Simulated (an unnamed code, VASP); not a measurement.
# Cross-check of TiS2 between VASP and the unnamed code

Aim: how closely do two programs agree when they are given the same cell, functional and k mesh? The cell is taken from a series of runs on this material, whose earlier steps may have relaxed, scaled, displaced or heated it; both programs get it as it stands.

Calculated with the unnamed code; plane waves, with VASP 6.6.1 beside it; PBEsol with D3(BJ).

## (1) The starting structure

The structure is trigonal, space group P-3m1 (No. 164). The conventional cell has a = 3.328 Å, b = 3.328 Å, c = 5.457 Å, α = 90.00°, β = 90.00°, γ = 120.00°. Nearest to S lie 3 Ti at 2.39 Å. Ti has 6 S at 2.39 Å nearest. Farther neighbours and most contacts between anions are not listed.

## (2) the unnamed code: zone-centre phonons, PBEsol with D3(BJ)

The unnamed code runs on its PAW soft_1 files.

Second derivatives magnify differences that forces hide, and they need a tight electronic threshold.

File input.yaml:

```yaml
crystal:
  lattice:
    - [3.3277124093, 0.0, 0.0]
    - [-1.6638562046, 2.8818834829, 0.0]
    - [0.0, 0.0, 5.4569808674]
  atoms:
    - { symbol: S, position: [0.3333333333, 0.6666666667, 0.2619318992] }
    - { symbol: S, position: [0.6666666667, 0.3333333333, 0.7380681008] }
    - { symbol: Ti, position: [0.0, 0.0, 0.0] }
kpoints:
  mp_grid: { grid: [15, 15, 8] }
hamiltonian:
  xc: pbesol
  dispersion: d3bj
  pseudopotentials: { kind: paw, paw: { folder: soft_1 }, xc_functional: pbe }
scf:
  occupations: { method: methfessel_paxton, width: 0.2 }
output:
  eigenvalues: true
phonons:
  method: dfpt
```

Command:

```bash
$ dft run input.yaml --threads 4 --pin off --max-ram 10240MiB --backend cpu --events-out ev --progress --plain --runs-dir out
```

Numbers of over 12 decimals in the logs are rounded to 6 here.

What it wrote:

```text
Engine: dft, aarch64-unknown-linux-gnu
Pseudopotentials: kind: paw
Pseudopotential: S, paw, valence charge 6, recommended cutoff 420 eV (normal), soft_1/S.paw
Pseudopotential: Ti, paw, valence charge 12, recommended cutoff 420 eV (normal), soft_1/Ti.paw
Functional definition: PBEsol
  exchange = pbesol_x
  correlation = pbesol_c
Crystal: 3 atoms, lattice volume = 52.333 Å³
Basis set: ecut = 420 eV, 1039 PW (Γ), exchange–correlation on 48×48×80 points (8 copies of the dense FFT grid, shifted against one another)
Bands: 16, of which v1, the nominal top of the filled ones, is band 12 counted from 1 (11 counted from 0)
Symmetry: 12 space group operations
k-points: 488 of 1800 (irreducible under 2 space group operations, time reversal used)
Non-local potential: S, projectors of the file, l = 0: 2, l = 1: 2, l = 2: 1
Non-local potential: Ti, projectors of the file, l = 0: 3, l = 1: 2, l = 2: 3, l = 3: 1
PAW form: soft (Blöchl's): semilocal exchange-correlation on the pseudo side does not see the compensation charge
PAW frozen core: S, regenerated for the run's functional, and the local potential with it (the file was generated under x = pbe(κ = 0.804, μ = 0.219515), c = pbe(β = 0.066725))
PAW frozen core: Ti, regenerated for the run's functional, and the local potential with it (the file was generated under x = pbe(κ = 0.804, μ = 0.219515), c = pbe(β = 0.066725))
PAW one-centre angular grid: S, 110 points (default); XC on 64 Gauss nodes
PAW one-centre angular grid: Ti, 590 points (default); XC on 64 Gauss nodes
Initial density: superposition of atomic densities (chi_scale 0.1, normalization cell, long waves kept (reshape's long-wave potential 0.05 eV rms))
Initial wavefunctions: pseudopotential atomic-orbital guess
Functional: x = pbesol(κ = 0.804, μ = 0.123457), c = pbesol(β = 0.046)
SCF iter   1: F=—  HF=-4250.894189 eV  |F-HF|=—  |Δ(HF+E_count)|=         —  Δρ=1.00e-1  dr2=1.64e1  ethr=3.10e-3  ⟨swp⟩=5.3  Hψ=41735  notcnv=0
preconditioner: auto → Kerker (q_TF=auto, 2.396 Å⁻¹)  [metal: Δε(μ)=0.006 eV  Ē_g=6.647 eV  σ=0.200 eV  W_gap=0.03  n_scr=10 (ndim 8)  ℏωp=20.5 eV  f_vac=0.000  D(μ)=1.30/eV (n_scr^D=2)]
SCF iter   2: F=—  HF=-4249.603152 eV  |F-HF|=—  |Δ(HF+E_count)|=    1.29e0  S|Δr|=    0.00e0  Δρ=5.26e-2  dr2=5.49e0  ethr=3.10e-3  ⟨swp⟩=2.7  Hψ=14402  notcnv=0  defer=1
SCF iter   3: F=—  HF=-4248.861563 eV  |F-HF|=—  |Δ(HF+E_count)|=   7.42e-1  S|Δr|=    0.00e0  Δρ=1.02e-2  dr2=1.73e-1  ethr=3.10e-3  ⟨swp⟩=3.2  Hψ=13888  notcnv=0  defer=3
SCF iter   4: F=—  HF=-4248.833820 eV  |F-HF|=—  |Δ(HF+E_count)|=   2.77e-2  S|Δr|=    0.00e0  Δρ=3.80e-3  dr2=1.03e-2  ethr=7.20e-4  ⟨swp⟩=1.5  Hψ=11588  notcnv=0
SCF iter   5: F=—  HF=-4248.833184 eV  |F-HF|=—  |Δ(HF+E_count)|=   6.36e-4  S|Δr|=    0.00e0  Δρ=1.54e-3  dr2=1.78e-3  ethr=4.27e-5  ⟨swp⟩=2.2  Hψ=11231  notcnv=0
SCF iter   6: F=—  HF=-4248.833291 eV  |F-HF|=—  |Δ(HF+E_count)|=   1.07e-4  S|Δr|=    0.00e0  Δρ=4.32e-4  dr2=1.34e-4  ethr=7.40e-6  ⟨swp⟩=2.6  Hψ=11667  notcnv=0
SCF iter   7: F=—  HF=-4248.833297 eV  |F-HF|=—  |Δ(HF+E_count)|=   6.01e-6  S|Δr|=    0.00e0  Δρ=7.62e-5  dr2=4.33e-6  ethr=5.59e-7  ⟨swp⟩=2.6  Hψ=13624  notcnv=0
SCF iter   8: F=—  HF=-4248.833298 eV  |F-HF|=—  |Δ(HF+E_count)|=   1.86e-6  S|Δr|=    0.00e0  Δρ=1.81e-5  dr2=2.18e-7  ethr=1.80e-8  ⟨swp⟩=2.2  Hψ=11107  notcnv=0
SCF iter   9: F=—  HF=-4248.833298 eV  |F-HF|=—  |Δ(HF+E_count)|=   2.63e-7  S|Δr|=    0.00e0  Δρ=6.85e-6  dr2=3.40e-8  ethr=9.09e-10  ⟨swp⟩=2.3  Hψ=11090  notcnv=0
SCF iter  10: F=—  HF=-4248.833298 eV  |F-HF|=—  |Δ(HF+E_count)|=   2.30e-9  S|Δr|=    0.00e0  Δρ=6.70e-7  dr2=2.27e-10  ethr=1.42e-10  ⟨swp⟩=2.7  Hψ=11961  notcnv=0
SCF iter  11: F=—  HF=-4248.833298 eV  |F-HF|=—  |Δ(HF+E_count)|=  2.26e-10  S|Δr|=    0.00e0  Δρ=1.67e-7  dr2=1.30e-11  ethr=1.00e-12  ⟨swp⟩=2.5  Hψ=13661  notcnv=0
SCF iter  12: F=-4248.833298 eV  HF=-4248.833298 eV  |F-HF|=0.00e0  |Δ(HF+E_count)|=  1.18e-11  S|Δr|=    0.00e0  Δρ=4.15e-8  dr2=1.06e-12  ethr=1.00e-12  ⟨swp⟩=6.7  Hψ=37433  notcnv=0
the search or the solves at the SCF's close seem to have found levels that the self-consistency loop had missed (the run counts 5). By its estimate they hold under 1e-12 electrons; where the run keeps them, the occupations were computed again with them
SCF 1 converged in 12 iterations: F = -4248.833298 eV  dr2 = 1.06e-12
  greatest PAW one-centre occupation: 0.998 electrons in one spin orbital (limit 2), on the Ti atom at site 2 (counted from 0), in its partial waves of l = 0
DFPT response loops at Γ: preconditioner auto → Kerker (q_TF=auto, 2.396 Å⁻¹) (partly filled bands, converged f_vac=0.000); β = 1.00, the filter's whole step (`scf.mixing.beta` (0.50) is not read by the response loops under this deck's `scf.mixing.preconditioner`; to damp them name `kerker` or `kerker_dos`, under which they read `scf.mixing.beta`, and type it under 1.00, their step now; both keys bind the ground state too); Broyden in place of MSR1
SCF converged after 12 iterations
Stability not checked: this state was not tested for a lower state beside it, because cold or Methfessel-Paxton smearing, or corrected tetrahedra, fill the levels in a way that the test cannot read (fill_not_monotonic; see scf.lower_state_search)
Free energy (F): -4248.833298 eV
Harris-Foulkes:  -4248.833298 eV  (|F-HF|=0.00e0)
Internal energy: -4248.835255 eV  (E = F + TS)
E sigma→0 (E₀):  -4248.833787 eV
Entropy (-TS):   0.001957 eV (0.652 meV/atom)
Fermi energy:    8.981531 eV
--- Per-component energies (eV) ---
  E_band       = -185.781078
  E_kinetic    = 491.934346
  E_local      = -1506.096690  (includes V_loc(G=0)·N_el)
  E_nonlocal   = 130.182071
  E_hartree    = 600.467005
  E_xc         = -292.429431
  E_vxc        = -311.703717  (∫ρ·V_xc dr)
  E_paw        = -2200.731469  (= ΣΔE_a)
  E_vpaw       = -191.031028  (= ΣTr[D̂ρ^β])
  E_aug_tail   = -0.000075  (compensation charges beyond the density's cutoff)
  E_ewald      = -1471.328645
  E_disp       = -1.095651  (pairwise vdW)
  E_core_change = 0.263283  (= ΣΔE_core)
  E_smearing   = 0.001957  (= −TS)
  E_closure    = -0.000000  (closes the sum)
  Σ components = -4248.833298   (vs F -4248.833298, Δ=0.00e0)
--- Band table (eV; the first three rows and the last of 488) ---
  k-point 0: bands = [... 8 lower, 6.2248, 9.2607, 9.2607, 9.2799, 9.5711, 9.5711, 9.8456, 12.5525]
  k-point 1: bands = [... 8 lower, 6.2354, 8.7159, 9.2124, 9.2124, 9.5677, 9.5677, 10.1739, 12.6268]
  k-point 2: bands = [... 8 lower, 6.2617, 7.7876, 9.1029, 9.1029, 9.5566, 9.5566, 10.4724, 12.8057]
  k-point 487: bands = [... 8 lower, 5.4885, 5.8529, 6.3188, 7.1297, 10.0529, 10.7377, 11.0275, 12.0984]
--- Phonons (Γ-DFPT): 4 representative perturbations + reference, on 488 of 1800 k-points (Σ response iterations 12) ---
  k mesh reduced under 2 symmetry operations, with k and −k counted as one. Each operation leaves every solved perturbation unchanged. A smaller set is not used because it would not reduce the number of displacements times k-points to solve
  ASR residual: 2.249e-5 → 0.000e0 eV/Å²; symmetrization residual: 6.131e-6 eV/Å²
  pairwise dispersion correction: d3bj (s6 = 1.0, s8 = 2.9491, a1 = 0.4466, a2_bohr = 6.1742), with the weights of each atom's references fixed at the reference crystal's, and the forces and stress that the weights' published response gives there kept as a pressure on the atom's counted neighbours (hamiltonian.dispersion)
  ASR residual per site (eV/Å²): 2.25e-5 2.25e-5 1.12e-5
  Γ frequencies (cm⁻¹): 0.00 0.00 0.00 190.99 190.99 245.70 245.70 342.50 388.96
  non-analytic LO–TO correction: not included (Born effective charges unavailable; polar crystals: no LO–TO splitting at Γ)
```

Wall time 44 s (4 threads of Arm Neoverse V1, shared host); peak memory 1.4 GiB.

Reading the cycles: dr2 is the Hartree energy of the density residual (eV), the measure of convergence; HF is the Harris–Foulkes estimate of the energy, which meets the free energy F at convergence.

[end of part 1 of 2]

[Lines on the potential files, build, host, timing and source positions are cut from VASP's logs without a mark.]

[Logs are printed without paths, hosts, clocks, repeated set-up lines and the standing remarks that a program may print on its own settings, such as how far it seeks lower states.]

[Hosts, paths, dates, database ids (printed as entryN), source tags and the programs' standing remarks are cut or masked in the printed files.]

[VASP runs that did not converge can be left out without a line of their own.]
